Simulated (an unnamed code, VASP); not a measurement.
# PbS (Galena): VASP beside the unnamed code

One calculation is typed for both programs; each brings its own data sets. How far apart do they land? The cell is taken from a series of runs on this material, whose earlier steps may have relaxed, scaled, displaced or heated it; both programs get it as it stands.

Method: plane waves, with VASP 6.6.1 beside it; PBE0, in the unnamed code.

## 1. Set-up

Symmetry: Fm-3m, No. 225, cubic system. Conventional cell: a = 5.931 Å, b = 5.931 Å, c = 5.931 Å, α = 90.00°, β = 90.00°, γ = 90.00°. Nearest to Pb lie 6 S at 2.97 Å. S has 6 Pb at 2.97 Å nearest. Farther neighbours and most contacts between anions are not listed.

## 2. The unnamed code: single point, PBE0

The unnamed code runs on its default PAW (the set named soft_2) files.

A single point takes one fixed geometry, so differences don't come from the geometry; what else differs is listed under the comparison.

Input file input.yaml:

```yaml
crystal:
  lattice:
    - [0.0, 2.96575, 2.96575]
    - [2.96575, 0.0, 2.96575]
    - [2.96575, 2.96575, 0.0]
  atoms:
    - { symbol: Pb, position: [0.0, 0.0, 0.0] }
    - { symbol: S, position: [0.5, 0.5, 0.5] }
kpoints:
  mp_grid: { grid: [6, 6, 6] }
  band_path:
    path:
      - [0.0, 0.0, 0.0]
      - [0.5, 0.0, 0.5]
      - [0.625, 0.25, 0.625]
      - [0.375, 0.375, 0.75]
      - [0.5, 0.5, 0.5]
      - [0.5, 0.25, 0.75]
    npoints: 1
hamiltonian:
  xc: pbe0
scf:
  occupations: { method: gaussian, width: 0.01 }
  n_extra_bands: 5
output:
  eigenvalues: true
  populations: true
```

On the command line:

```sh
dft run input.yaml --threads 8 --pin off --max-ram 16384MiB --backend cpu --events-out ev --progress --plain --runs-dir out
```

Numbers of over 12 decimals in the logs are rounded to 6 here.

What it wrote:

```text
scf.n_extra_bands = 5 over 10 filled bands (N_el = 20.0): the run solves 15 bands
Engine: dft, aarch64-unknown-linux-gnu
Pseudopotentials: kind: paw
Pseudopotential: Pb, paw, valence charge 14, recommended cutoff 420 eV (normal), Pb.paw
Pseudopotential: S, paw, valence charge 6, recommended cutoff 420 eV (normal), S.paw
Functional definition: PBE0
  parameter a = 0.25
  parameter kappa = 0.804
  parameter beta = 0.066725
  exchange = (1 - a)*pbe_x(kappa = kappa, mu = beta*pi^2/3) + a*exact_x
  correlation = pbe_c(beta = beta)
Crystal: 2 atoms, lattice volume = 52.172 Å³
Basis set: ecut = 420 eV, 965 PW (Γ)
Bands: 15, of which v1, the nominal top of the filled ones, is band 10 counted from 1 (9 counted from 0)
Symmetry: 48 space group operations
Space group: Fm-3m (ITA 225), of the structure as read, at distance tolerance 3.7e-5 Å
k-points: 16 of 216
Non-local potential: Pb, projectors of the file, l = 0: 2, l = 1: 2, l = 2: 2, l = 3: 2
Non-local potential: S, projectors of the file, l = 0: 2, l = 1: 2, l = 2: 2
PAW form: soft (Blöchl's): semilocal exchange-correlation on the pseudo side does not see the compensation charge
PAW frozen core: Pb, regenerated for the run's functional, and the local potential with it (the file was generated under x = pbe(κ = 0.804, μ = 0.219515), c = pbe(β = 0.066725))
PAW frozen core: S, regenerated for the run's functional, and the local potential with it (the file was generated under x = pbe(κ = 0.804, μ = 0.219515), c = pbe(β = 0.066725))
PAW one-centre angular grid: Pb, 590 points (default); XC on 64 Gauss nodes
PAW one-centre angular grid: S, 110 points (default); XC on 64 Gauss nodes
Initial density: superposition of atomic densities (neutral atoms: chi_scale 0, normalization atom), corrected by the library's trained network
Initial wavefunctions: pseudopotential atomic-orbital guess
Functional: x = pbe(κ = 0.804, μ = 0.219515), c = pbe(β = 0.066725), warm-up for x = 0.75 pbe(κ = 0.804, μ = 0.219515) + 0.25 exact, c = pbe(β = 0.066725)
SCF iter   1: F=—  HF=-12809.558607 eV  |F-HF|=—  |Δ(HF+E_count)|=         —  Δρ=8.13e-4  dr2=2.25e-4  ethr=1.77e-3  ⟨swp⟩=13.6  Hψ=1217  notcnv=1
preconditioner: auto → none  [insulator: Δε(μ)=0.359 eV  Ē_g=16.522 eV  σ=0.010 eV  W_gap=1.00  n_scr=14 (ndim 8)  ℏωp=23.0 eV  f_vac=0.000  D(μ)=0.00/eV (n_scr^D=0)]
SCF iter   2: F=—  HF=-12809.558925 eV  |F-HF|=—  |Δ(HF+E_count)|=   3.18e-4  Δρ=3.31e-4  dr2=3.68e-5  ethr=1.12e-6  ⟨swp⟩=5.1  Hψ=856  notcnv=0  defer=7
SCF iter   3: F=-12809.558965 eV  HF=-12809.558961 eV  |F-HF|=3.41e-6  |Δ(HF+E_count)|=   3.65e-5  Δρ=1.16e-4  dr2=6.39e-6  ethr=1.84e-7  ⟨swp⟩=2.9  Hψ=450  notcnv=0  defer=4
SCF 1 stopped early in 3 iterations: F = -12809.558965 eV  dr2 = 6.39e-6
  greatest PAW one-centre occupation: 0.981 electrons in one spin orbital (limit 2), on the Pb atom at site 0 (counted from 0), in its partial waves of l = 2
Initial density: handed on by an earlier stage of this run
Initial wavefunctions: those handed on with the density
Functional: x = 0.75 pbe(κ = 0.804, μ = 0.219515) + 0.25 exact, c = pbe(β = 0.066725)
Frozen-core exchange: fock
SCF iter   1: F=—  HF=-12810.824782 eV  |F-HF|=—  |Δ(HF+E_count)|=         —  Δρ=5.48e-3  dr2=1.43e-2  ethr=3.20e-7  ⟨swp⟩=9.2  Hψ=1360  notcnv=0
preconditioner: auto → none  [insulator: Δε(μ)=1.324 eV  Ē_g=19.186 eV  σ=0.010 eV  W_gap=1.00  n_scr=14 (ndim 8)  ℏωp=23.0 eV  f_vac=0.000  D(μ)=0.00/eV (n_scr^D=0)]
SCF iter   2: F=—  HF=-12810.820147 eV  |F-HF|=—  |Δ(HF+E_count)|=   4.64e-3  Δρ=1.98e-3  dr2=2.64e-3  ethr=3.20e-7  ⟨swp⟩=4.7  Hψ=933  notcnv=0
SCF iter   3: F=—  HF=-12810.827219 eV  |F-HF|=—  |Δ(HF+E_count)|=   7.07e-3  Δρ=1.22e-3  dr2=1.22e-3  ethr=3.20e-7  ⟨swp⟩=4.3  Hψ=841  notcnv=0
SCF iter   4: F=—  HF=-12810.826836 eV  |F-HF|=—  |Δ(HF+E_count)|=   3.83e-4  Δρ=1.68e-4  dr2=5.51e-5  ethr=3.20e-7  ⟨swp⟩=4.0  Hψ=767  notcnv=0
SCF iter   5: F=—  HF=-12810.827024 eV  |F-HF|=—  |Δ(HF+E_count)|=   1.88e-4  Δρ=1.88e-4  dr2=3.91e-5  ethr=5.89e-8  ⟨swp⟩=4.0  Hψ=554  notcnv=0
iter 6 solved again at ethr=1.07e-9 eV; its pass at ethr=5.89e-8 eV (dr2=2.15e-7 eV) is discarded
SCF iter   6: F=-12810.827013 eV  HF=-12810.827013 eV  |F-HF|=2.67e-9  |Δ(HF+E_count)|=   1.04e-5  Δρ=3.19e-5  dr2=2.42e-6  ethr=1.07e-9  ⟨swp⟩=3.9  Hψ=1033  notcnv=0
SCF 2 stopped early in 6 iterations: F = -12810.827013 eV  dr2 = 2.42e-6
  greatest PAW one-centre occupation: 0.982 electrons in one spin orbital (limit 2), on the Pb atom at site 0 (counted from 0), in its partial waves of l = 2
hybrid outer 1: dexx = +8.914e-3 eV, tail = 1.56e-5 eV
Frozen-core exchange: fock
SCF iter   1: F=—  HF=-12810.826904 eV  |F-HF|=—  |Δ(HF+E_count)|=         —  Δρ=4.61e-5  dr2=1.82e-6  ethr=3.89e-7  ⟨swp⟩=3.0  Hψ=496  notcnv=0
preconditioner: auto → none  [insulator: Δε(μ)=1.360 eV  Ē_g=19.174 eV  σ=0.010 eV  W_gap=1.00  n_scr=14 (ndim 8)  ℏωp=23.0 eV  f_vac=0.000  D(μ)=0.00/eV (n_scr^D=0)]
iter 2 solved again at ethr=1.85e-10 eV; its pass at ethr=8.43e-9 eV (dr2=3.70e-8 eV) is discarded
SCF iter   2: F=-12810.826904 eV  HF=-12810.826904 eV  |F-HF|=4.35e-9  |Δ(HF+E_count)|=   3.25e-7  Δρ=1.39e-5  dr2=9.84e-8  ethr=1.85e-10  ⟨swp⟩=3.3  Hψ=1095  notcnv=0  defer=1
SCF 3 converged in 2 iterations: F = -12810.826904 eV  dr2 = 9.84e-8
hybrid outer 2: dexx = +1.905e-7 eV, tail = 2.15e-7 eV, Δε = 3.05e-3 eV (about 4.94e-4 eV left of the loop's levels)
NSCF: frozen V_eff on 6 k-points
hybrid SCF converged: 2 outer / 8 inner (+3 warm-up), last move |dexx| = 1.91e-7 eV, tail = 2.15e-7 eV
Stability not checked: this state was not tested for a lower state beside it, because the functional holds exact exchange (a hybrid, or Hartree-Fock), whose exchange loop this test does not read (fock_operator; see scf.lower_state_search)
Free energy (F): -12810.826904 eV
Frozen-core exchange: fock
Harris-Foulkes:  -12810.826904 eV  (|F-HF|=4.35e-9)
Internal energy: -12810.826904 eV  (E = F + TS)
E sigma→0 (E₀):  -12810.826904 eV
Fermi energy:    8.574271 eV
--- Per-component energies (eV) ---
  E_band       = -93.264239
  E_kinetic    = 392.951905
  E_local      = -1221.202201  (includes V_loc(G=0)·N_el)
  E_nonlocal   = 378.485820
  E_hartree    = 476.247743
  E_xc         = -244.978611
  E_vxc        = -170.411160  (∫ρ·V_xc dr)
  E_exx        = -50.758070  (= α·E_x^exact, valence–valence)
  E_paw        = -11028.497713  (= ΣΔE_a)
  E_vpaw       = -324.065769  (= ΣTr[D̂ρ^β])
  E_aug_tail   = 0.000053  (compensation charges beyond the density's cutoff)
  E_ewald      = -1513.356403
  E_core_change = 0.280574  (= ΣΔE_core)
  E_smearing   = -0.000000  (= −TS)
  E_closure    = -0.000000  (closes the sum)
  Σ components = -12810.826904   (vs F -12810.826904, Δ=0.00e0)
--- Band table (eV; the first three rows and the last of 16) ---
  k-point 0: bands = [... 6 lower, 1.3632, 5.2365, 5.2365, 5.2365, 14.5916, 14.5916, 14.5916, 15.9456, ... 1 higher]
  k-point 1: bands = [... 6 lower, 0.4381, 5.3251, 5.3251, 5.9667, 12.5767, 13.2325, 13.2325, 15.8771, ... 1 higher]
  k-point 2: bands = [... 6 lower, -1.1217, 5.5458, 5.5458, 7.1162, 10.4043, 11.6100, 11.6100, 16.6119, ... 1 higher]
  k-point 15: bands = [... 6 lower, -0.6586, 2.2849, 3.2436, 5.7540, 12.3043, 13.4230, 14.4735, 16.2820, ... 1 higher]
--- Löwdin populations: 2 sites ---
  site symbol       q [e]
     0     Pb     13.4041
     1      S      6.5309
  spilling = 0.003246 (of n_electrons = 20.000000)
```

Run time: 16 s. Hardware: 8 threads of Arm Neoverse V1, shared host; peak memory 1.6 GiB.

Reading the cycles: dr2 is the Hartree energy of the density residual (eV), the measure of convergence; HF is the Harris–Foulkes estimate of the energy, which meets the free energy F at convergence.

## 3. VASP: single point, PBE0

The same cell, functional, mesh and smearing now go to VASP, with its own data sets.

Lines of VASP's logs that name or quote its potential files are left out.

The run reads the wave functions of an earlier VASP run, which isn't shown here.

Input file INCAR:

```
SYSTEM = PbS
PREC = Accurate
ENCUT = 400
EDIFF = 1E-06
NELM = 100
ISMEAR = 0
SIGMA = 0.01
LREAL = .FALSE.
ALGO = Normal
LHFCALC = .TRUE.
AEXX = 0.25
GGA = PE
LASPH = .TRUE.
NBANDS = 16
PRECFOCK = Fast
LORBIT = 11
LWAVE = .FALSE.
LCHARG = .FALSE.
KPAR = 8
ISIF = 2
```

Input file POSCAR:

```
PbS
1.0
    0.0000000000      2.9657500000      2.9657500000
    2.9657500000      0.0000000000      2.9657500000
    2.9657500000      2.9657500000      0.0000000000
Pb S
1 1
Direct
    0.0000000000      0.0000000000      0.0000000000
    0.5000000000      0.5000000000      0.5000000000
```

Input file KPOINTS:

```
Automatic mesh
0
Gamma
6 6 6
0 0 0
```

The projector-augmented-wave data sets are Pb_d and S (PBE family, release 64).

On the command line:

```sh
mpirun -np 8 vasp_std
```

What it wrote:

```text
[banner, memory and clock lines left out]
running    8 mpi-ranks, on    1 nodes
 distrk:  each k-point on    1 cores,    8 groups
 distr:  one band on    1 cores,    1 groups

 POSCAR found type information on POSCAR PbS
 POSCAR found :  2 types and       2 ions
|                                                                             |
|           W    W    AA    RRRRR   N    N  II  N    N   GGGG   !!!           |
|           W    W   A  A   R    R  NN   N  II  NN   N  G    G  !!!           |
|           W    W  A    A  R    R  N N  N  II  N N  N  G       !!!           |
|           W WW W  AAAAAA  RRRRR   N  N N  II  N  N N  G  GGG   !            |
|           WW  WW  A    A  R   R   N   NN  II  N   NN  G    G                |
|           W    W  A    A  R    R  N    N  II  N    N   GGGG   !!!           |
|                                                                             |
|     For optimal performance we recommend to set                             |
|       NCORE = 2 up to number-of-cores-per-socket                            |
|     NCORE specifies how many cores store one orbital (NPAR=cpu/NCORE).      |
|     This setting can greatly improve the performance of VASP for DFT.       |
|     The default, NCORE=1 might be grossly inefficient on modern             |
|     multi-core architectures or massively parallel machines. Do your        |
|     Unfortunately you need to use the default for GW and RPA                |
|     calculations (for HF NCORE is supported but not extensively tested      |
|     yet).                                                                   |
|                                                                             |

 LDA part: xc-table for (Slater+PW92), standard interpolation
 found WAVECAR, reading the header
 POSCAR, INCAR and KPOINTS ok, starting setup
 FFT: planning ... GRIDC
 FFT: planning ... GRID_SOFT
 FFT: planning ... GRID
 reading WAVECAR
 the WAVECAR file was read successfully
 initial charge from wavefunction
 entering main loop
       N       E                     dE             d eps       ncg     rms          rms(c)
DAV:   1    -0.114221534492E+02   -0.11422E+02   -0.43440E-01   608   0.730E+00    0.905E-01
DAV:   2    -0.114300634711E+02   -0.79100E-02   -0.34779E-02   608   0.102E+00    0.516E-01
DAV:   3    -0.114289470984E+02    0.11164E-02   -0.25353E-03   776   0.515E-01    0.324E-01
DAV:   4    -0.114287320507E+02    0.21505E-03   -0.69542E-04   680   0.238E-01    0.191E-01
DAV:   5    -0.114286946226E+02    0.37428E-04   -0.10762E-04   728   0.104E-01    0.109E-01
DAV:   6    -0.114286700968E+02    0.24526E-04   -0.14195E-05   680   0.469E-02    0.549E-02
DAV:   7    -0.114286621582E+02    0.79386E-05   -0.82577E-06   672   0.241E-02    0.250E-02
DAV:   8    -0.114286602885E+02    0.18697E-05   -0.20472E-06   672   0.110E-02    0.130E-02
DAV:   9    -0.114286598539E+02    0.43466E-06   -0.47343E-07   448   0.631E-03
   1 F= -.11428660E+02 E0= -.11428660E+02  d E =-.291025E-11
```

OUTCAR, selected parts (step 3):

```text
ion  position               nearest neighbor table
   1  0.000  0.000  0.000-   2 2.97   2 2.97   2 2.97   2 2.97   2 2.97   2 2.97
   2  0.500  0.500  0.500-   1 2.97   1 2.97   1 2.97   1 2.97   1 2.97   1 2.97

  LATTYP: Found a face centered cubic cell.
 ALAT       =     5.9315000000

 Subroutine GETGRP returns: Found 48 space group operations
 (whereof 48 operations were pure point group operations)

The static configuration has the point symmetry O_h .

 Found     16 irreducible k-points:

   k-points           NKPTS =     16   k-points in BZ     NKDIM =    216   number of bands    NBANDS=     16

   dimension x,y,z NGX =    28 NGY =   28 NGZ =   28
   dimension x,y,z NGXF=    56 NGYF=   56 NGZF=   56

   ENCUT  =  400.0 eV  29.40 Ry    5.42 a.u.   6.84  6.84  6.84*2*pi/ulx,y,z

   NELECT =      20.0000    total number of electrons

 k-points in reciprocal lattice and weights: Automatic mesh
   0.00000000  0.00000000  0.00000000       0.005
   0.16666667  0.00000000  0.00000000       0.037
   0.33333333  0.00000000  0.00000000       0.037
   0.50000000  0.00000000  0.00000000       0.019
   0.16666667  0.16666667  0.00000000       0.028
   0.33333333  0.16666667  0.00000000       0.111
   0.50000000  0.16666667  0.00000000       0.111
  -0.33333333  0.16666667  0.00000000       0.111
  -0.16666667  0.16666667  0.00000000       0.056
[...]
-0.33333333  0.33333333  0.16666667       0.111
  -0.33333333  0.50000000  0.16666667       0.056

  exchange ACFDT corr.  =         0.00000000  see jH, gK, PRB 81, 115126

 average (electrostatic) potential at core
       1 -85.4136       2 -81.3299

 E-fermi :   5.2834

 k-point     1 :       0.0000    0.0000    0.0000
  band No.  band energies     occupation
    ...
      6     -10.0348      2.00000
      7      -1.2745      2.00000
      8       2.6057      2.00000
      9       2.6057      2.00000
     10       2.6057      2.00000
     11      11.9669      0.00000
     12      11.9669      0.00000
     13      11.9669      0.00000
     14      13.3296      0.00000
     15      13.3296      0.00000
    ...

 k-point     2 :       0.1667    0.0000    0.0000
  band No.  band energies     occupation
    ...
      6      -9.7831      2.00000
      7      -2.1970      2.00000
      8       2.6928      2.00000
      9       2.6928      2.00000
     10       3.3333      2.00000
     11       9.9511      0.00000
     12      10.6082      0.00000
     13      10.6082      0.00000
     14      13.2586      0.00000
     15      13.9889      0.00000
    ...

 k-point     3 :       0.3333    0.0000    0.0000
  band No.  band energies     occupation
    ...
      6      -9.1496      2.00000
      7      -3.7559      2.00000
      8       2.9083      2.00000
      9       2.9083      2.00000
     10       4.4694      2.00000
     11       7.7863      0.00000
     12       8.9899      0.00000
     13       8.9899      0.00000
     14      13.9928      0.00000
     15      15.5055      0.00000
    ...

  Total        0.3269012      0.3269012      0.3269012      0.0000000      0.0000000     -0.0000000
  in kB       10.0390694     10.0390694     10.0390694      0.0000000      0.0000000     -0.0000000
  external PRESSURE =      10.0390694 kB  Pullay stress =       0.0000000 kB

  energy-cutoff  :      400.00
  volume of cell :       52.17
      direct lattice vectors                 reciprocal lattice vectors
     0.000000000  2.965750000  2.965750000    -0.168591419  0.168591419  0.168591419
     2.965750000  0.000000000  2.965750000     0.168591419 -0.168591419  0.168591419
     2.965750000  2.965750000  0.000000000     0.168591419  0.168591419 -0.168591419

 POSITION                                       TOTAL-FORCE (eV/Angst)
 -----------------------------------------------------------------------------------
      0.00000      0.00000      0.00000         0.000000     -0.000000      0.000000
      2.96575      2.96575      2.96575        -0.000000      0.000000     -0.000000
 -----------------------------------------------------------------------------------
    total drift:                               -0.000000     -0.000000      0.000000

  FREE ENERGIE OF THE ION-ELECTRON SYSTEM (eV)
  ---------------------------------------------------
  free  energy   TOTEN  =       -11.4286598539 eV

  energy  without entropy=      -11.4286598539  energy(sigma->0) =      -11.42865985

 total charge
# of ion       s       p       d       tot
------------------------------------------
    1        1.528   0.464   9.851  11.842
    2        1.340   2.366   0.000   3.705
--------------------------------------------------
tot          2.867   2.829   9.851  15.547

[... 3 further parts left out ...]
```

The run ends at a pressure of 1.00 GPa.

## 4. Side by side

Known differences besides the potentials themselves: exact exchange at q = 0 is treated differently, which shows on coarse meshes; VASP keeps PBE cores, the unnamed code makes them for the functional; the cutoff is 420 eV in the unnamed code and 400 eV in VASP; VASP takes a coarser grid for exact exchange (PRECFOCK = Fast). Total energies have different zeros and are not compared.

Compared:

| quantity | unnamed code | VASP | difference |
| --- | --- | --- | --- |
| gap on the k mesh (eV) | 1.360 | 1.398 | -0.038 |

A gap on the mesh is an upper bound, since the band edges may lie between its points; neither run holds spin-orbit coupling, which can move the band edges of a compound of Pb.

## 5. Summary of results

| Property | Result |
| --- | --- |
| difference in gap on the k mesh (single point, PBE0) | -0.038 eV |

What this shows: The difference in gap on the k mesh is -0.038 eV (single point, PBE0), within the 0.08 eV picked in this series as the mark of a large difference. How closely two codes agree says nothing of how well the functional describes the real material.

[Lines on the potential files, build, host, timing and source positions are cut from VASP's logs without a mark.]

[Logs are printed without paths, hosts, clocks, repeated set-up lines and the standing remarks that a program may print on its own settings, such as how far it seeks lower states.]

[Hosts, paths, dates, database ids (printed as entryN), source tags and the programs' standing remarks are cut or masked in the printed files.]

[VASP runs that did not converge can be left out without a line of their own.]
